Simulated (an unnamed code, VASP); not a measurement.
## Zr (Zirconium) in two plane-wave programs

Aim: how closely do two programs agree when they are given the same cell, functional and k mesh? The cell is a member of a volume series, scaled by 0.98 from a relaxed one, so a pressure remains.

Program: the unnamed code. Level of theory: plane waves, with VASP 6.6.1 beside it; single point at PBE with D3(BJ) and band structure at PBE with D3(BJ), spin-orbit coupling. Results are calculated unless marked as measured.

### 1. Set-up

It takes space group P6_3/mmc (No. 194, hexagonal). Conventional cell: a = 3.171 Å, b = 3.171 Å, c = 5.046 Å, α = 90.00°, β = 90.00°, γ = 120.00°. Zr has 12 Zr at 3.12 to 3.17 Å nearest.

### 2. The unnamed code: single point, PBE with D3(BJ), volume scaled by 0.98

The unnamed code runs on its default PAW (the set named soft_2) files.

A single point gives forces, pressure and levels at one fixed geometry, so differences don't come from the geometry; what else differs is listed under the comparison.

Contents of input.yaml:

```yaml
crystal:
  lattice:
    - [3.1711306465, 0.0, 0.0]
    - [-1.5855653233, 2.7462796985, 0.0]
    - [0.0, 0.0, 5.0461847527]
  atoms:
    - { symbol: Zr, position: [0.3333333333, 0.6666666667, 0.25] }
    - { symbol: Zr, position: [0.6666666667, 0.3333333333, 0.75] }
hamiltonian:
  xc: pbe
  pseudopotentials: { kind: paw }
  dispersion: d3bj
kpoints:
  mp_grid: { grid: [7, 7, 4] }
scf:
  occupations: { method: methfessel_paxton, width: 0.2 }
  n_extra_bands: 4
output:
  forces: true
  stress: true
  eigenvalues: true
```

Started as:

```bash
$ dft run input.yaml --threads 2 --pin off --max-ram 4608MiB --backend cpu --events-out ev --progress --plain --runs-dir out
```

Numbers of over 12 decimals in the logs are rounded to 6 here.

Log:

```text
scf.n_extra_bands = 4 over 12 filled bands (N_el = 24.0): the run solves 16 bands
Engine: dft, aarch64-unknown-linux-gnu
Pseudopotentials: kind: paw
Pseudopotential: Zr, paw, valence charge 12, recommended cutoff 420 eV (normal), Zr.paw
Functional definition: PBE
  parameter kappa = 0.804
  parameter beta = 0.066725
  exchange = pbe_x(kappa = kappa, mu = beta*pi^2/3)
  correlation = pbe_c(beta = beta)
Crystal: 2 atoms, lattice volume = 43.946 Å³
Basis set: ecut = 420 eV, 857 PW (Γ), exchange–correlation on 48×48×72 points (8 copies of the dense FFT grid, shifted against one another)
Bands: 16, of which v1, the nominal top of the filled ones, is band 12 counted from 1 (11 counted from 0)
Symmetry: 24 space group operations
Space group: P63/mmc (ITA 194), of the structure as read, at distance tolerance 3.5e-5 Å
k-points: 24 of 196
Non-local potential: Zr, projectors of the file, l = 0: 3, l = 1: 2, l = 2: 2, l = 3: 2
PAW form: soft (Blöchl's): semilocal exchange-correlation on the pseudo side does not see the compensation charge
PAW one-centre angular grid: Zr, 590 points (default); XC on 64 Gauss nodes
Initial density: superposition of atomic densities (neutral atoms: chi_scale 0, normalization atom), corrected by the library's trained network
Initial wavefunctions: pseudopotential atomic-orbital guess
Functional: x = pbe(κ = 0.804, μ = 0.219515), c = pbe(β = 0.066725)
SCF iter   1: F=—  HF=-8368.730229 eV  |F-HF|=—  |Δ(HF+E_count)|=         —  Δρ=3.38e-3  dr2=1.71e-3  ethr=1.77e-3  ⟨swp⟩=4.8  Hψ=1561  notcnv=0
preconditioner: auto → none  [metal: Δε(μ)=0.036 eV  Ē_g=3.292 eV  σ=0.200 eV  W_gap=0.15  n_scr=8 (ndim 8)  ℏωp=15.8 eV  f_vac=0.000  D(μ)=2.63/eV (n_scr^D=22)  sad-step TF]
SCF iter   2: F=—  HF=-8368.730014 eV  |F-HF|=—  |Δ(HF+E_count)|=   2.15e-4  S|Δr|=    0.00e0  Δρ=1.99e-3  dr2=6.56e-4  ethr=7.13e-6  ⟨swp⟩=2.8  Hψ=847  notcnv=0
SCF iter   3: F=—  HF=-8368.730425 eV  |F-HF|=—  |Δ(HF+E_count)|=   4.12e-4  S|Δr|=    0.00e0  Δρ=3.59e-4  dr2=4.43e-5  ethr=2.73e-6  ⟨swp⟩=3.0  Hψ=680  notcnv=0
SCF iter   4: F=—  HF=-8368.730402 eV  |F-HF|=—  |Δ(HF+E_count)|=   2.36e-5  S|Δr|=    0.00e0  Δρ=8.97e-5  dr2=1.51e-6  ethr=1.84e-7  ⟨swp⟩=2.6  Hψ=648  notcnv=0
SCF iter   5: F=-8368.730402 eV  HF=-8368.730402 eV  |F-HF|=2.50e-9  |Δ(HF+E_count)|=   1.05e-8  S|Δr|=    0.00e0  Δρ=1.02e-5  dr2=3.19e-8  ethr=4.17e-10  ⟨swp⟩=2.9  Hψ=1517  notcnv=0
SCF 1 converged in 5 iterations: F = -8368.730402 eV  dr2 = 3.19e-8
  greatest PAW one-centre occupation: 0.996 electrons in one spin orbital (limit 2), on the Zr atom at site 1 (counted from 0), in its partial waves of l = 0
SCF converged after 5 iterations
Stability not checked: this state was not tested for a lower state beside it, because cold or Methfessel-Paxton smearing, or corrected tetrahedra, fill the levels in a way that the test cannot read (fill_not_monotonic; see scf.lower_state_search)
Free energy (F): -8368.730402 eV
Harris-Foulkes:  -8368.730402 eV  (|F-HF|=2.50e-9)
Internal energy: -8368.730950 eV  (E = F + TS)
E sigma→0 (E₀):  -8368.730539 eV
Entropy (-TS):   0.000548 eV (0.274 meV/atom)
Fermi energy:    15.045775 eV
Step filling:    the computed levels leave a gap of 0.0346 eV = 0.2 smearing widths at the electron count; against every level under it full and every level over it empty, smearing changes F+E_penalty+E_count by -1.550 meV and its σ→0 estimate by -1.687 meV
--- Per-component energies (eV) ---
  E_band       = -169.171402
  E_kinetic    = 668.802866
  E_local      = -1199.609052  (includes V_loc(G=0)·N_el)
  E_nonlocal   = 161.539414
  E_hartree    = 372.313189
  E_xc         = -324.191502
  E_vxc        = -383.052492  (∫ρ·V_xc dr)
  E_paw        = -5908.527143  (= ΣΔE_a)
  E_vpaw       = -161.473740  (= ΣTr[D̂ρ^β])
  E_aug_tail   = 0.000050  (compensation charges beyond the density's cutoff)
  E_ewald      = -2137.935996
  E_disp       = -1.122775  (pairwise vdW)
  E_smearing   = 0.000548  (= −TS)
  E_closure    = 0.000000  (closes the sum)
  Σ components = -8368.730402   (vs F -8368.730402, Δ=0.00e0)
--- Forces (eV/Å), atoms counted from 1 ---
  atom   1  Zr    -0.00000000     0.00000000     0.00000000
  atom   2  Zr     0.00000000    -0.00000000    -0.00000000
  max |Σ_I F_I| component: 9.25e-18 eV/Å
--- Stress (GPa, compression-positive) ---
        2.256104       0.000000       0.000000
       -0.000000       2.256104       0.000000
        0.000000       0.000000       2.247531
  P = ⅓ Tr σ = 2.2532 GPa (22.532 kbar)
--- Band table (eV; the first three rows and the last of 24) ---
  k-point 0: bands = [... 8 lower, 9.2281, 11.7805, 15.8357, 15.8357, 16.0105, 16.3840, 16.5897, 16.5897]
  k-point 1: bands = [... 8 lower, 9.7673, 11.7455, 15.5384, 15.6118, 15.6516, 15.6516, 16.2256, 16.2256]
  k-point 2: bands = [... 8 lower, 11.0081, 11.0081, 15.0130, 15.0130, 15.7342, 15.7342, 15.7342, 15.7342]
  k-point 23: bands = [... 8 lower, 12.9852, 12.9852, 14.0643, 14.0643, 14.9541, 14.9541, 17.0066, 17.0066]
```

Wall time 1.1 s (2 threads of Arm Neoverse N1, shared host); peak memory 0.29 GiB.

In the SCF lines HF is the Harris–Foulkes energy and dr2 the Hartree energy of the density residual, in eV; the loop may stop once dr2 is under the threshold and the program's other checks hold. Hψ counts applications of the Hamiltonian.

The run ends at a pressure of 2.25 GPa.

### 3. VASP: single point, PBE with D3(BJ), volume scaled by 0.98

The same cell, functional, mesh and smearing now go to VASP, with its own data sets and cutoff.

Lines of VASP's logs that name or quote its potential files are left out.

Contents of INCAR:

```
SYSTEM = Zr
PREC = Accurate
ENCUT = 400
EDIFF = 1E-06
NELM = 100
ISMEAR = 1
SIGMA = 0.2
LREAL = .FALSE.
ALGO = Normal
GGA = PE
IVDW = 12
NBANDS = 18
LORBIT = 11
LWAVE = .FALSE.
LCHARG = .FALSE.
KPAR = 2
ISIF = 2
```

Contents of POSCAR:

```
Zr
1.0
    3.1711306465      0.0000000000      0.0000000000
   -1.5855653233      2.7462796985      0.0000000000
    0.0000000000      0.0000000000      5.0461847527
Zr
2
Direct
    0.3333333333      0.6666666667      0.2500000000
    0.6666666667      0.3333333333      0.7500000000
```

Contents of KPOINTS:

```
Automatic mesh
0
Gamma
7 7 4
0 0 0
```

Potentials, in the order of the species: Zr_sv (PBE family, release 64).

Started as:

```bash
$ mpirun -np 2 vasp_std
```

Log:

```text
[banner, memory and clock lines left out]
running    2 mpi-ranks, on    1 nodes
 distrk:  each k-point on    1 cores,    2 groups
 distr:  one band on    1 cores,    1 groups

 POSCAR found type information on POSCAR Zr
 POSCAR found :  1 types and       2 ions
 LDA part: xc-table for (Slater+PW92), standard interpolation
 POSCAR, INCAR and KPOINTS ok, starting setup
 FFT: planning ... GRIDC
 FFT: planning ... GRID_SOFT
 FFT: planning ... GRID
 WAVECAR not read
 entering main loop
       N       E                     dE             d eps       ncg     rms          rms(c)
DAV:   1     0.182093256083E+03    0.18209E+03   -0.12013E+04   864   0.111E+03
DAV:   2    -0.390159042531E+01   -0.18599E+03   -0.18318E+03  1032   0.343E+02
DAV:   3    -0.172689286741E+02   -0.13367E+02   -0.13275E+02  1508   0.654E+01
DAV:   4    -0.175993871480E+02   -0.33046E+00   -0.33018E+00  1030   0.988E+00
DAV:   5    -0.176046067110E+02   -0.52196E-02   -0.52179E-02  1260   0.104E+00    0.159E+01
DAV:   6    -0.170676445796E+02    0.53696E+00   -0.84219E-01   918   0.746E+00    0.653E+00
DAV:   7    -0.169667120503E+02    0.10093E+00   -0.57952E-01  1206   0.539E+00    0.112E+00
DAV:   8    -0.169732443895E+02   -0.65323E-02   -0.40117E-02  1110   0.156E+00    0.261E-01
DAV:   9    -0.169733403092E+02   -0.95920E-04   -0.12664E-03  1106   0.330E-01    0.375E-02
DAV:  10    -0.169732989676E+02    0.41342E-04   -0.26033E-05  1172   0.364E-02    0.214E-02
DAV:  11    -0.169733009594E+02   -0.19918E-05   -0.77030E-06   918   0.312E-02    0.333E-03
DAV:  12    -0.169733008252E+02    0.13414E-06   -0.34779E-07   504   0.402E-03
   1 F= -.18095669E+02 E0= -.18095840E+02  d E =0.511729E-03
```

OUTCAR, selected parts (step 3):

```text
ion  position               nearest neighbor table
   1  0.333  0.667  0.250-   2 3.12   2 3.12   2 3.12   2 3.12   2 3.12   2 3.12
   2  0.667  0.333  0.750-   1 3.12   1 3.12   1 3.12   1 3.12   1 3.12   1 3.12

  LATTYP: Found a hexagonal cell.
 ALAT       =     3.1711306465
 C/A-ratio  =     1.5912888226

 Subroutine GETGRP returns: Found 24 space group operations
 (whereof 12 operations were pure point group operations)

The static configuration has the point symmetry D_3d.
 The point group associated with its full space group is D_6h.

 Found     24 irreducible k-points:

   k-points           NKPTS =     24   k-points in BZ     NKDIM =     24   number of bands    NBANDS=     18

   dimension x,y,z NGX =    24 NGY =   24 NGZ =   36
   dimension x,y,z NGXF=    48 NGYF=   48 NGZF=   72

   ENCUT  =  400.0 eV  29.40 Ry    5.42 a.u.   5.17  5.17  8.23*2*pi/ulx,y,z

   NELECT =      24.0000    total number of electrons

 k-points in reciprocal lattice and weights: Automatic mesh
   0.00000000  0.00000000  0.00000000       0.005
   0.14285714  0.00000000  0.00000000       0.031
   0.28571429 -0.00000000  0.00000000       0.031
   0.42857143 -0.00000000  0.00000000       0.031
   0.14285714  0.14285714  0.00000000       0.031
   0.28571429  0.14285714  0.00000000       0.061
   0.42857143  0.14285714  0.00000000       0.031
   0.28571429  0.28571429  0.00000000       0.031
   0.00000000  0.00000000  0.25000000       0.010
[...]
0.42857143  0.14285714  0.50000000       0.031
   0.28571429  0.28571429  0.50000000       0.031

 average (electrostatic) potential at core
       1 -73.7819       2 -73.7819

 E-fermi :   9.7328

 k-point     1 :       0.0000    0.0000    0.0000
  band No.  band energies     occupation
    ...
      6     -16.5028      2.00000
      7     -16.4976      2.00000
      8     -16.4976      2.00000
      9       3.9054      2.00000
     10       6.4647      2.00000
     11      10.5236     -0.00000
     12      10.5236     -0.00000
     13      10.6984     -0.00000
     14      11.0687     -0.00000
     15      11.2778     -0.00000
    ...

 k-point     2 :       0.1429    0.0000    0.0000
  band No.  band energies     occupation
    ...
      7     -16.5351      2.00000
      8     -16.5185      2.00000
      9       4.4955      2.00000
     10       6.9770      2.00000
     11       9.5992      1.89651
     12       9.9463     -0.06157
     13      10.7896     -0.00000
     14      11.0855     -0.00000
     15      11.4257     -0.00000
     16      11.4387     -0.00000
    ...

 k-point     3 :       0.2857   -0.0000    0.0000
  band No.  band energies     occupation
    ...
      8     -16.5719      2.00000
      9       5.8748      2.00000
     10       7.4862      2.00000
     11       8.3698      2.00000
     12       9.0743      2.00003
     13      10.4076     -0.00002
     14      10.6833     -0.00000
     15      10.9014     -0.00000
     16      12.6452     -0.00000
     17      12.7303     -0.00000
    ...

 Edisp (eV)   -1.12237

  Total       0.56752     0.56752     0.56272    -0.00000    -0.00000     0.00000
  in kB      20.69061    20.69061    20.51558    -0.00000    -0.00000     0.00000
  external pressure =       20.63 kB  Pullay stress =        0.00 kB

  energy-cutoff  :      400.00
  volume of cell :       43.95
      direct lattice vectors                 reciprocal lattice vectors
     3.171130646  0.000000000  0.000000000     0.315344939  0.182064485  0.000000000
    -1.585565323  2.746279698  0.000000000     0.000000000  0.364128971  0.000000000
     0.000000000  0.000000000  5.046184753     0.000000000  0.000000000  0.198169518

 POSITION                                       TOTAL-FORCE (eV/Angst)
 -----------------------------------------------------------------------------------
     -0.00000      1.83085      1.26155         0.000000      0.000000      0.000000
      1.58557      0.91543      3.78464        -0.000000     -0.000000      0.000000
 -----------------------------------------------------------------------------------
    total drift:                                0.000000     -0.000000      0.000000

  FREE ENERGIE OF THE ION-ELECTRON SYSTEM (eV)
  ---------------------------------------------------
  free  energy   TOTEN  =       -18.0956694364 eV

  energy  without entropy=      -18.0961811652  energy(sigma->0) =      -18.09584001

 total charge
# of ion       s       p       d       tot
------------------------------------------
    1        2.242   5.962   1.690   9.895
    2        2.242   5.962   1.690   9.895
--------------------------------------------------
tot          4.484  11.925   3.381  19.790

[... 3 further parts left out ...]
```

Dispersion corrections of this kind ignore metallic screening and tend to overbind metals.

### 4. Side by side

Known differences besides the potentials themselves: the cutoff is 420 eV in the unnamed code and 400 eV in VASP; VASP leaves aspherical gradient terms in its spheres out (LASPH is not set), the unnamed code keeps them. Total energies have different zeros and are not compared.

The two programs side by side:

| quantity | unnamed code | VASP | difference |
| --- | --- | --- | --- |
| pressure (GPa) | 2.25 | 2.06 | +0.19 |

### 5. The unnamed code: band structure, PBE with D3(BJ), spin-orbit coupling

A single point gives forces, pressure and levels at one fixed geometry, so differences don't come from the geometry; what else differs is listed under the comparison. The cell compared in this pair holds 44.84 Å³, against 43.95 Å³ for the pair before.

The cell is taken from a series of VASP runs on this material, whose earlier steps may have relaxed, scaled or displaced it; both programs get it as it stands.

Contents of input.yaml:

```yaml
crystal:
  lattice:
    - [3.1925578549, 0.0, 0.0]
    - [-1.5962789275, 2.7648362053, 0.0]
    - [0.0, 0.0, 5.0802816299]
  atoms:
    - { symbol: Zr, position: [0.3333333333, 0.6666666667, 0.25] }
    - { symbol: Zr, position: [0.6666666667, 0.3333333333, 0.75] }
hamiltonian:
  xc: pbe
  pseudopotentials: { kind: paw_fr }
  dispersion: d3bj
magnetization:
  noncollinear: true
  spin_orbit: true
kpoints:
  mp_grid: { grid: [6, 6, 3] }
  band_path:
    path:
      - [0.0, 0.0, 0.0]
      - [0.13333, 0.0, 0.0]
      - [0.3, 0.0, 0.0]
      - [0.46667, 0.0, 0.0]
      - [0.46667, 0.06667, 0.0]
      - [0.41111, 0.17778, 0.0]
      - [0.35556, 0.28889, 0.0]
      - [0.28889, 0.28889, 0.0]
      - [0.17778, 0.17778, 0.0]
      - [0.06667, 0.06667, 0.0]
      - [0.0, 0.0, 0.03333]
      - [0.0, 0.0, 0.2]
      - [0.0, 0.0, 0.36667]
      - [0.0, 0.0, 0.5]
      - [0.16667, 0.0, 0.5]
      - [0.3, 0.0, 0.5]
      - [0.46667, 0.0, 0.5]
      - [0.46667, 0.06667, 0.5]
      - [0.41111, 0.17778, 0.5]
      - [0.35556, 0.28889, 0.5]
      - [0.28889, 0.28889, 0.5]
      - [0.17778, 0.17778, 0.5]
      - [0.06667, 0.06667, 0.5]
      - [0.5, 0.0, 0.46667]
      - [0.5, 0.0, 0.3]
      - [0.5, 0.0, 0.13333]
      - [0.33333, 0.33333, 0.0]
      - [0.33333, 0.33333, 0.16667]
      - [0.33333, 0.33333, 0.33333]
      - [0.33333, 0.33333, 0.5]
    npoints: 1
scf:
  occupations: { method: methfessel_paxton, width: 0.2 }
  n_extra_bands: 14
output:
  forces: true
  stress: true
  eigenvalues: true
```

Started as:

```bash
$ dft run input.yaml --threads 2 --pin off --max-ram 4608MiB --backend cpu --events-out ev --progress --plain --runs-dir out
```

Log:

```text
[...]
non-collinear run that drives no moment, with spin-orbit: no starting moment large enough to seed its density (crystal.atoms[].spin), no starting occupations that ask for one, no magnetisation constraint and no magnetic field, so the semilocal B_xc is pinned to zero
Crystal: 2 atoms, lattice volume = 44.843 Å³
[...]
k-point 1: bands = [... 20 lower, 14.8152, 14.8152, 15.0282, 15.0282, 15.2532, 15.2532, 15.3289, 15.3289, ... 10 higher]
  k-point 2: bands = [... 20 lower, 14.4252, 14.4252, 14.6108, 14.6108, 15.6312, 15.6312, 16.2137, 16.2137, ... 10 higher]
  k-point 13: bands = [... 20 lower, 13.1716, 13.1716, 13.4845, 13.4845, 14.6491, 14.6491, 14.7066, 14.7066, ... 10 higher]
[key lines of the parts left out:]
SCF converged after 7 iterations
Magnetization: |M| = 0.0000 μB,  M = (+0.0000, +0.0000, +0.0000) μB
Free energy (F): -8370.386233 eV
Fermi energy:    14.608435 eV
P = ⅓ Tr σ = 0.5133 GPa (5.133 kbar)
```

It took 9.2 s on 2 threads; peak memory 0.41 GiB.

(Continued in part 2 of 2.)

[Lines on the potential files, build, host, timing and source positions are cut from VASP's logs without a mark.]

[Logs are printed without paths, hosts, clocks, repeated set-up lines and the standing remarks that a program may print on its own settings, such as how far it seeks lower states.]

[Hosts, paths, dates, database ids (printed as entryN), source tags and the programs' standing remarks are cut or masked in the printed files.]
